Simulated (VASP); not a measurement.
# MgZn3 (Pm-3m) in VASP: notebook

Runs on MgZn3. Level: PBEsol. Tasks: single point.

All numbers are computed with VASP 6.6.1; they aren't measurements. Logs are shortened: lines on timing, memory, paths and dates and some standing lists are left out, and cuts for length are marked.

## 1. The cell of the first run

Symmetry: Pm-3m, No. 221, cubic system. The conventional cell has a = 3.899 Å, b = 3.899 Å, c = 3.899 Å, α = 90.00°, β = 90.00°, γ = 90.00°. Mg (site symmetry m-3m) has 12 Zn at 2.76 Å within 3.6 Å. Within 3.6 Å of Zn (site symmetry 4/mmm) lie 4 Mg at 2.76 Å and 8 Zn at 2.76 Å.

## 2. Single point, PBEsol

The input, INCAR:

```
PREC     = Accurate       # precision mode
ENCUT    = 520            # plane-wave cutoff, eV
EDIFF    = 1E-7           # SCF threshold, eV
ISMEAR   = 0              # smearing method
SIGMA    = 0.1            # smearing width, eV
LREAL    = False          # projectors in reciprocal space
LASPH    = True           # aspherical terms in the spheres
NELM     = 60             # most SCF steps
ALGO     = Normal         # electronic algorithm
ISIF     = 2              # what is computed and relaxed
LWAVE    = False          # write WAVECAR
LCHARG   = True           # write CHGCAR
GGA      = PS             # functional
LELF     = True           # ELF
LVHAR    = True         
NBANDS   = 27             # bands
```

The input, KPOINTS:

```
regular mesh
0
Gamma
  6 6 6
```

The input, POSCAR:

```
MgZn3
1.0
    3.8990478241      0.0000000000      0.0000000000
    0.0000000000      3.8990478241      0.0000000000
    0.0000000000      0.0000000000      3.8990478241
Mg Zn
1 3
Direct
    0.0000000000      0.0000000000      0.0000000000
    0.5000000000      0.5000000000      0.0000000000
    0.5000000000      0.0000000000      0.5000000000
    0.0000000000      0.5000000000      0.5000000000
```

Potentials or basis: VASP PAW PBE potentials, release 64 (Mg, Zn).

Run with:

```bash
$ cat potpaw_PBE.64/Mg/POTCAR potpaw_PBE.64/Zn/POTCAR > POTCAR
$ mpirun -np 1 vasp_std > vasp.out
```

OUTCAR:

```text
PREC = Accurate
   ENCUT = 520
   EDIFF = 1E-7
   ISMEAR = 0
   LREAL = False
   LASPH = True
   NELM = 60
   ISIF = 2
   GGA = PS

 ion  position               nearest neighbor table
   1  0.000  0.000  0.000-   2 2.76   3 2.76   4 2.76   3 2.76   4 2.76   2 2.76   4 2.76   4 2.76
                             2 2.76   3 2.76   3 2.76   2 2.76
   2  0.500  0.500  0.000-   1 2.76   3 2.76   4 2.76   3 2.76   4 2.76   1 2.76   3 2.76   3 2.76
                             1 2.76   4 2.76   4 2.76   1 2.76
   3  0.500  0.000  0.500-   1 2.76   2 2.76   4 2.76   1 2.76   2 2.76   2 2.76   4 2.76   2 2.76
                             1 2.76   4 2.76   1 2.76   4 2.76
   4  0.000  0.500  0.500-   1 2.76   2 2.76   3 2.76   1 2.76   2 2.76   1 2.76   3 2.76   1 2.76
                             2 2.76   3 2.76   2 2.76   3 2.76

  LATTYP: Found a simple cubic cell.
 ALAT       =     3.8990478241

  Lattice vectors:

 A1 = (   3.8990478241,   0.0000000000,   0.0000000000)
 A2 = (   0.0000000000,   3.8990478241,   0.0000000000)
 A3 = (   0.0000000000,   0.0000000000,   3.8990478241)

Analysis of symmetry for initial positions (statically):
=====================================================================
 Subroutine PRICEL returns:
 Original cell was already a primitive cell.

 Routine SETGRP: Setting up the symmetry group for a
 simple cubic supercell.

 Subroutine GETGRP returns: Found 48 space group operations
 (whereof 48 operations were pure point group operations)
 out of a pool of 48 trial point group operations.

The static configuration has the point symmetry O_h .

Analysis of symmetry for dynamics (positions and initial velocities):
=====================================================================
 Subroutine PRICEL returns:
 Original cell was already a primitive cell.

 Routine SETGRP: Setting up the symmetry group for a
 simple cubic supercell.

 Subroutine GETGRP returns: Found 48 space group operations
 (whereof 48 operations were pure point group operations)
 out of a pool of 48 trial point group operations.

The dynamic configuration has the point symmetry O_h .

 Subroutine INISYM returns: Found 48 space group operations
 (whereof 48 operations are pure point group operations),
 and found     1 'primitive' translations

----------------------------------------------------------------------------------------

                                     Primitive cell

  volume of cell :      59.2756

  direct lattice vectors                    reciprocal lattice vectors
     3.899047824  0.000000000  0.000000000     0.256472874  0.000000000  0.000000000
     0.000000000  3.899047824  0.000000000     0.000000000  0.256472874  0.000000000
     0.000000000  0.000000000  3.899047824     0.000000000  0.000000000  0.256472874

  length of vectors
     3.899047824  3.899047824  3.899047824     0.256472874  0.256472874  0.256472874

  position of ions in fractional coordinates (direct lattice)
     0.000000000  0.000000000  0.000000000
     0.500000000  0.500000000  0.000000000
     0.500000000  0.000000000  0.500000000
     0.000000000  0.500000000  0.500000000

  ion indices of the primitive-cell ions
   primitive index   ion index
                 1           1
                 2           2
                 3           3
                 4           4

----------------------------------------------------------------------------------------

 KPOINTS: regular mesh

Automatic generation of k-mesh.
 Grid dimensions read from file:
 generate k-points for:    6    6    6

 Generating k-lattice:

  Cartesian coordinates                     Fractional coordinates (reciprocal lattice)
     0.042745479  0.000000000  0.000000000     0.166666667  0.000000000  0.000000000
     0.000000000  0.042745479  0.000000000     0.000000000  0.166666667  0.000000000
     0.000000000  0.000000000  0.042745479     0.000000000  0.000000000  0.166666667

  Length of vectors
     0.042745479  0.042745479  0.042745479

  Shift w.r.t. Gamma in fractional coordinates (k-lattice)
     0.000000000  0.000000000  0.000000000

 Subroutine IBZKPT returns following result:
 ===========================================

 Found     20 irreducible k-points:

 Following reciprocal coordinates:
            Coordinates               Weight
  0.000000  0.000000  0.000000      1.000000
  0.166667  0.000000  0.000000      6.000000
  0.333333  0.000000  0.000000      6.000000
  0.500000  0.000000  0.000000      3.000000
  0.166667  0.166667  0.000000     12.000000
  0.333333  0.166667  0.000000     24.000000
[... 12 lines left out ...]
  0.500000  0.500000  0.333333      6.000000
  0.500000  0.500000  0.500000      1.000000
   k-points           NKPTS =     20   k-points in BZ     NKDIM =     20   number of bands    NBANDS=     27
   number of dos      NEDOS =    301   number of ions     NIONS =      4
   total plane-waves  NPLWV =  27000
   dimension x,y,z NGX =    30 NGY =   30 NGZ =   30
   dimension x,y,z NGXF=    60 NGYF=   60 NGZF=   60
   ions per type =               1   3
   NGX,Y,Z   is equivalent  to a cutoff of  12.79, 12.79, 12.79 a.u.
   NGXF,Y,Z  is equivalent  to a cutoff of  25.58, 25.58, 25.58 a.u.
 SYSTEM =  unknown system
   PREC   = accura    normal or accurate (medium, high low for compatibility)
   ISTART =      0    job   : 0-new  1-cont  2-samecut
   ICHARG =      2    charge: 1-file 2-atom 10-const
   ISPIN  =      1    spin polarized calculation?
   LNONCOLLINEAR =      F non collinear calculations
   LSORBIT =      F    spin-orbit coupling
   LASPH  =      T    aspherical Exc in radial PAW
   ENCUT  =  520.0 eV  38.22 Ry    6.18 a.u.   7.25  7.25  7.25*2*pi/ulx,y,z
   NELM   =     60;   NELMIN=  2; NELMDL= -5     # of ELM steps
   EDIFF  = 0.1E-06   stopping-criterion for ELM
   LREAL  =      F    real-space projection
   EDIFFG = 0.1E-05   stopping-criterion for IOM
   NSW    =      0    number of steps for IOM
   IBRION =     -1    ionic relax: 0-MD 1-quasi-New 2-CG
   NFREE  =      0    steps in history (QN), initial steepest desc. (CG)
   ISIF   =      2    stress and relaxation
   ISYM   =      2    0-nonsym 1-usesym 2-fastsym
   POTIM  = 0.5000    time-step for ionic-motion
   TEBEG  =    0.0;   TEEND  =   0.0 temperature during run
   PSTRESS=    0.0 pullay stress
   NELECT =      38.0000    total number of electrons
   NUPDOWN=      -1.0000    fix difference up-down
   EMIN   =  10.00;   EMAX   =-10.00  energy-range for DOS
   EFERMI =   0.00;   METHOD = LEGACY
   ISMEAR =     0;   SIGMA  =   0.10  broadening in eV -4-tet -1-fermi 0-gaus
   EFERMI_NEDOS =   21; number of points for ismear=-14 and -15
   IALGO  =     38    algorithm
   IMIX   =      4    mixing-type and parameters
     AMIX     =   0.40;   BMIX     =  1.00
     AMIX_MAG =   1.60;   BMIX_MAG =  1.00
  volume/ion in A,a.u.               =      14.82       100.00
  Fermi-wavevector in a.u.,A,eV,Ry     =   1.411597  2.667532 27.111061  1.992607
  Thomas-Fermi vector in A             =   2.533432
   LORBIT       =      0    0 simple, 1 ext, 2 COOP (PROOUT), +10 PAW based schemes
   GGA     = PS    functional components
   LHFCALC =     F    Hartree Fock is set to
   AEXX    =    0.0000 exact exchange contribution
   IVDW    =     0    specifies the selected vdW correction
   LEPSILON=     F    determine dielectric tensor
   LRPA    =     F    only Hartree local field effects (RPA)
 non-spin polarized calculation
 Gauss-broadening in eV      SIGMA  =   0.10
  energy-cutoff  :      520.00
  volume of cell :       59.28
 maximum number of plane-waves:      1628
 NGX is ok and might be reduce to    30
   NGX = 15   NGY = 15   NGZ = 15

 number of electron      37.9999901 magnetization

 Free energy of the ion-electron system (eV)
  ---------------------------------------------------
  ext. energy  EPLUGINS =         0.00000000
  ---------------------------------------------------
  free energy    TOTEN  =        -6.54921691 eV

  energy without entropy =       -6.53545790  energy(sigma->0) =       -6.54233741

 E-fermi :   3.4802     XC(G=0): -11.3804

 val. band max:        3.4671661143   @ k =   0.1667   0.1667   0.0000
 cond. band min:       3.4853725779   @ k =   0.5000   0.1667   0.1667
 fundamental gap:      0.0182064636
 Fermi energy:         3.4801986759

 k-point     1 :       0.0000    0.0000    0.0000
  band No.  band energies     occupation
      1      -6.6002      2.00000
      2      -4.7233      2.00000
      3      -4.5044      2.00000
      4      -4.5044      2.00000
      5      -4.5044      2.00000
      6      -4.4438      2.00000
[... 19 lines left out ...]
     26      12.9580      0.00000
     27      12.9580      0.00000

 k-point     2 :       0.1667    0.0000    0.0000
  band No.  band energies     occupation
      1      -6.3216      2.00000
      2      -4.6596      2.00000
      3      -4.4805      2.00000
      4      -4.4567      2.00000
      5      -4.4567      2.00000
      6      -4.4326      2.00000
[... 19 lines left out ...]
     26      11.7682      0.00000
     27      12.8811      0.00000

 k-point     3 :       0.3333    0.0000    0.0000
  band No.  band energies     occupation
      1      -5.5372      2.00000
      2      -4.5093      2.00000
      3      -4.4263      2.00000
      4      -4.3921      2.00000
      5      -4.3229      2.00000
      6      -4.3229      2.00000
[... 19 lines left out ...]
     26      12.1305      0.00000
     27      13.7218      0.00000

 k-point     4 :       0.5000    0.0000    0.0000
  band No.  band energies     occupation
      1      -4.8529      2.00000
      2      -4.4255      2.00000
      3      -4.3945      2.00000
      4      -4.2511      2.00000
      5      -4.1960      2.00000
      6      -4.1960      2.00000
[... 19 lines left out ...]
     26      14.6720      0.00000
     27      14.6720      0.00000
[... 396 lines left out ...]
      4      -4.3795      2.00000
      5      -4.1388      2.00000
      6      -4.1097      2.00000
[... 19 lines left out ...]
     26      15.2653      0.00000
     27      15.3489      0.00000

 k-point    19 :       0.5000    0.5000    0.3333
  band No.  band energies     occupation
      1      -4.6443      2.00000
      2      -4.5178      2.00000
      3      -4.5178      2.00000
      4      -4.5029      2.00000
      5      -4.1063      2.00000
      6      -4.1063      2.00000
[... 19 lines left out ...]
     26      16.3954      0.00000
     27      16.5022      0.00000

 k-point    20 :       0.5000    0.5000    0.5000
  band No.  band energies     occupation
      1      -4.7079      2.00000
      2      -4.5652      2.00000
      3      -4.5652      2.00000
      4      -4.5652      2.00000
      5      -4.1038      2.00000
      6      -4.1038      2.00000
[... 19 lines left out ...]
     26      18.9374      0.00000
     27      19.1015      0.00000

------------------------ aborting loop because EDIFF is reached ----------------------------------------

  FORCE on cell =-STRESS in cart. coord.  units (eV):
  Direction    XX          YY          ZZ          XY          YZ          ZX
  --------------------------------------------------------------------------------------
  -------------------------------------------------------------------------------------
  Total        1.4675829      1.4675829      1.4675829     -0.0000000      0.0000000      0.0000000
  in kB       39.6677484     39.6677484     39.6677484     -0.0000000      0.0000000      0.0000000
  external PRESSURE =      39.6677484 kB  Pullay stress =       0.0000000 kB

 VOLUME and BASIS-vectors are now :
 -----------------------------------------------------------------------------
  energy-cutoff  :      520.00
  volume of cell :       59.28
      direct lattice vectors                 reciprocal lattice vectors
     3.899047824  0.000000000  0.000000000     0.256472874  0.000000000  0.000000000
     0.000000000  3.899047824  0.000000000     0.000000000  0.256472874  0.000000000
     0.000000000  0.000000000  3.899047824     0.000000000  0.000000000  0.256472874

 POSITION                                       TOTAL-FORCE (eV/Angst)
 -----------------------------------------------------------------------------------
      0.00000      0.00000      0.00000         0.000000      0.000000      0.000000
      1.94952      1.94952      0.00000         0.000000      0.000000      0.000000
      1.94952      0.00000      1.94952         0.000000      0.000000      0.000000
      0.00000      1.94952      1.94952         0.000000      0.000000      0.000000
 -----------------------------------------------------------------------------------
    total drift:                                0.000000      0.000000     -0.000000

  FREE ENERGIE OF THE ION-ELECTRON SYSTEM (eV)
  ---------------------------------------------------
  free  energy   TOTEN  =        -6.5492169122 eV

  energy  without entropy=       -6.5354579041  energy(sigma->0) =       -6.54233741
```

It took 44 s on 1 thread of Intel Xeon 8259CL, shared host; peak memory 0.18 GiB.

What came out:

```yaml
Free_energy: -6.5492 eV
Pressure: 4.0 GPa
Band_gap_on_the_k_mesh: zero (bands 19 and 20 overlap by 3.58 eV)
```

Levels at points of the mesh, in eV from the Fermi level:
```csv
k point,band 16,band 17,band 18,band 19,band 20,band 21,band 22,band 23
"(0.00, 0.00, 0.00)",-6.78,-0.73,-0.73,-0.73,1.14,1.14,3.83,8.46
"(0.50, 0.00, 0.00)",-6.80,-6.78,1.75,1.75,2.84,2.84,2.95,3.25
"(0.50, 0.50, 0.00)",-5.26,-4.43,-4.43,-3.79,4.25,4.25,5.25,5.71
"(0.50, 0.50, 0.50)",-2.84,-2.68,-2.68,-2.68,-1.83,-1.83,-1.83,1.27
```

Caveat: the cell stands under pressure; the PAW data sets were made with another functional, which shifts forces and pressure a little.

## 3. Single point, PBEsol

This run uses another cell than the first one, of 15.29 Å³/atom.

The input, INCAR:

```
  PREC = Accurate
  ENCUT = 520
  EDIFF = 1E-6
  ISMEAR = 0
  SIGMA = 0.1
  LREAL = False
  LASPH = True
  NELM = 80
  ALGO = Normal
  ISIF = 2
  LWAVE = False
  LCHARG = True
  GGA = PS
  LELF = True
  LVHAR = True
  NBANDS = 27
```

KPOINTS is that of step 2.

The input, POSCAR:

```
MgZn3
1.0
    3.9396658288      0.0000000000      0.0000000000
    0.0000000000      3.9396658288      0.0000000000
    0.0000000000      0.0000000000      3.9396658288
Mg Zn
1 3
Direct
    0.0000000000      0.0000000000      0.0000000000
    0.5000000000      0.5000000000      0.0000000000
    0.5000000000      0.0000000000      0.5000000000
    0.0000000000      0.5000000000      0.5000000000
```

Potentials or basis: VASP PAW PBE potentials, release 64 (Mg, Zn).

Run with:

```bash
$ cat potpaw_PBE.64/Mg/POTCAR potpaw_PBE.64/Zn/POTCAR > POTCAR
$ mpirun -np 1 vasp_std > vasp.out
```

Run time: 43 s. Hardware: 1 thread of Intel Xeon 8259CL, shared host; peak memory 0.18 GiB.

It converged, with:

* Free energy: -6.5817 eV
* Pressure: 1.7 GPa
* Band gap on the k mesh: zero (bands 19 and 20 overlap by 3.61 eV)

Levels at points of the mesh, in eV from the Fermi level:
```tsv
k point	band 17	band 18	band 19	band 20	band 21	band 22
(0.00, 0.00, 0.00)	-0.68	-0.68	-0.68	1.06	1.06	3.69
(0.50, 0.00, 0.00)	-6.70	1.75	1.75	2.78	2.78	2.93
(0.50, 0.50, 0.00)	-4.38	-4.38	-3.70	4.19	4.19	5.16
(0.50, 0.50, 0.50)	-2.58	-2.58	-2.58	-1.86	-1.86	-1.86
```

Caveat: the PAW data sets were made with another functional, which shifts forces and pressure a little.
